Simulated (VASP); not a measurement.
# CdS, self-consistent run: which settings are enough?

CdS, sheet, 2 atoms in the cell. LDA; PAW potentials Cd, S (LDA set). VASP 6.6.1.

Wanted: levels at the zone centre within 0.05 eV.

What the run is for: levels; Accuracy asked: screening.

POSCAR:
```
CdS
1.0
    4.2611695877      0.0000000000      0.0000000000
   -2.1305847939     -3.6902811128      0.0000000000
    0.0000000000      0.0000000000    -16.0486612573
Cd S
1 1
Direct
    0.0000000000      0.0000000000      0.5015160535
    0.3333333333      0.6666666667      0.4984839465
```

The series start from Plane-wave cutoff (eV): 360; k-point mesh: 6 × 6 × 1; Precision mode (PREC): Accurate; Electronic threshold (eV): 1e-6; Bands in all (NBANDS): 19; Electronic algorithm: ALGO=Normal; Delay and inner steps: defaults; Density mixing: defaults. Each series keeps the choices made before it, and each single choice may use up half of a tolerance.

## Plane-wave cutoff (eV)

| Plane-wave cutoff (eV) | Levels at the zone centre, largest deviation (eV) | SCF iterations | Time (s) |
|---|---|---|---|
| 280 | 0.006 | 21 | 12 |
| 320 | 0.006 | 21 | 13 |
| 360 | 0.004 | 21 | 25 |
| 410 | 0.002 | 21 | 23 |
| 500 | 0.000 | 21 | 31 |
| 620 (reference) | 0.000 | 21 | 44 |

Chosen: 280, the loosest value from which every tighter one stays within half of the tolerance.

## k-point mesh

| k-point mesh | Levels at the zone centre, largest deviation (eV) | SCF iterations | Time (s) |
|---|---|---|---|
| 2 × 2 × 1 | 0.187 | 21 | 5.3 |
| 3 × 3 × 1 | 0.051 | 21 | 5.2 |
| 4 × 4 × 1 | 0.019 | 21 | 8.2 |
| 5 × 5 × 1 | 0.008 | 21 | 9.8 |
| 6 × 6 × 1 | 0.004 | 21 | 12 |
| 8 × 8 × 1 | 0.001 | 21 | 12 |
| 9 × 9 × 1 | 0.000 | 21 | 15 |
| 12 × 12 × 1 (reference) | 0.000 | 21 | 22 |

Chosen: 4 × 4 × 1.

## Precision mode (PREC)

| Precision mode (PREC) | Levels at the zone centre, largest deviation (eV) | SCF iterations | Time (s) |
|---|---|---|---|
| SingleN | 0.000 | 20 | 4.9 |
| Normal | 0.000 | 21 | 5.5 |
| Single | 0.000 | 21 | 7.4 |
| Accurate (reference) | 0.000 | 21 | 8.2 |

Chosen: SingleN.

## Electronic threshold (eV)

| Electronic threshold (eV) | Levels at the zone centre, largest deviation (eV) | SCF iterations | Time (s) |
|---|---|---|---|
| 0.001 | 0.002 | 9 | 2.0 |
| 0.0001 | 0.001 | 12 | 2.2 |
| 1e-5 | 0.001 | 12 | 2.3 |
| 1e-6 | 0.000 | 20 | 4.9 |
| 1e-7 | 0.000 | 21 | 3.6 |
| 1e-8 (reference) | 0.000 | 23 | 3.9 |

Chosen: 0.001.

## Bands in all (NBANDS)

| Bands in all (NBANDS) | Levels at the zone centre, largest deviation (eV) | SCF iterations | Time (s) |
|---|---|---|---|
| 10 | 0.005 | 9 | 1.4 |
| 11 | 0.003 | 9 | 2.1 |
| 13 | 0.002 | 9 | 1.9 |
| 15 | 0.003 | 9 | 1.6 |
| 19 | 0.001 | 9 | 2.0 |
| 29 (reference) | 0.000 | 9 | 3.1 |

Chosen: 10.

## Electronic algorithm

| Electronic algorithm | Levels at the zone centre, largest deviation (eV) | SCF iterations | Time (s) |
|---|---|---|---|
| ALGO=Normal | 0.000 | 9 | 1.4 |
| ALGO=Fast | 0.009 | 11 | 2.4 |
| ALGO=VeryFast | 2.859 | 16 | 1.8 |
| ALGO=All ISEARCH=1 | 0.002 | 12 | 2.2 |
| ALGO=All ISEARCH=0 | 0.002 | 12 | 2.2 |
| ALGO=Damped TIME=0.4 | 0.001 | 25 | 3.0 |
| ALGO=Damped TIME=0.1 | 0.927 | 59 | 4.5 |

Chosen: ALGO=Normal; no other choice that stays within half of the tolerance saves 30 % of the time.

## Delay and inner steps

| Delay and inner steps | Levels at the zone centre, largest deviation (eV) | SCF iterations | Time (s) |
|---|---|---|---|
| defaults | 0.000 | 9 | 1.4 |
| NELMDL=-2 | 0.010 | 9 | 1.5 |
| NELMDL=-8 | 0.001 | 12 | 2.1 |
| NELMDL=-12 | 0.001 | 16 | 1.8 |
| NRMM=2 | 0.000 | 9 | 1.8 |
| NRMM=6 | 0.002 | 9 | 1.7 |
| WEIMIN=0.001 | 0.000 | 9 | 1.9 |

Chosen: defaults.

## Density mixing

| Density mixing | Levels at the zone centre, largest deviation (eV) | SCF iterations | Time (s) |
|---|---|---|---|
| defaults | 0.000 | 9 | 1.4 |
| AMIN=0.01 | 0.001 | 9 | 1.5 |
| AMIX=0.2 AMIN=0.01 | 0.014 | 11 | 1.7 |
| BMIX=3.0 AMIN=0.01 | 0.070 | 9 | 1.5 |
| AMIX=0.1 BMIX=0.0001 | 0.020 | 12 | 2.2 |
| AMIX=0.2 | 0.008 | 11 | 1.6 |
| AMIX=0.1 | 0.020 | 12 | 2.1 |
| BMIX=0.0001 | 0.005 | 9 | 1.5 |

Chosen: defaults.

## All choices together

| Input | Levels at the zone centre, largest deviation (eV) | Time (s) |
|---|---|---|
| the program's defaults (naive) | 0.015 | 2.3 |
| chosen settings | 0.027 | 1.4 |
| reference settings throughout | 0.000 | 183 |

The tolerance is met.

Values of the reference run: Levels at the zone centre: 0.000, 0.000, 1.435 eV from the valence top at Gamma.

## The input

INCAR:
```
ALGO = Normal ; DIPOL = 0.5 0.5 0.500
EDIFF = 0.001 ; EFERMI = MIDGAP
ENCUT = 280 ; GGA = CA
GGA_COMPAT = F ; IDIPOL = 3
ISIF = 0 ; ISMEAR = 0
LASPH = T ; LCHARG = F
LDIPOL = T ; LREAL = F
LWAVE = F ; NBANDS = 10
NELM = 120 ; PREC = SingleN
SIGMA = 0.03
```

KPOINTS:
```
Automatic mesh
0
Gamma
  4 4 1
  0 0 0
```

Commands:
```
cat potpaw_LDA.64/Cd/POTCAR potpaw_LDA.64/S/POTCAR > POTCAR
mpirun -np 1 vasp_std > vasp.out
```

The naive input happens to agree within the tolerance here, in 2.3 s.

The chosen input took VASP 6.6.1 1.4 s on 1 core (Intel Xeon 6975P-C (Granite Rapids)), a shared host.
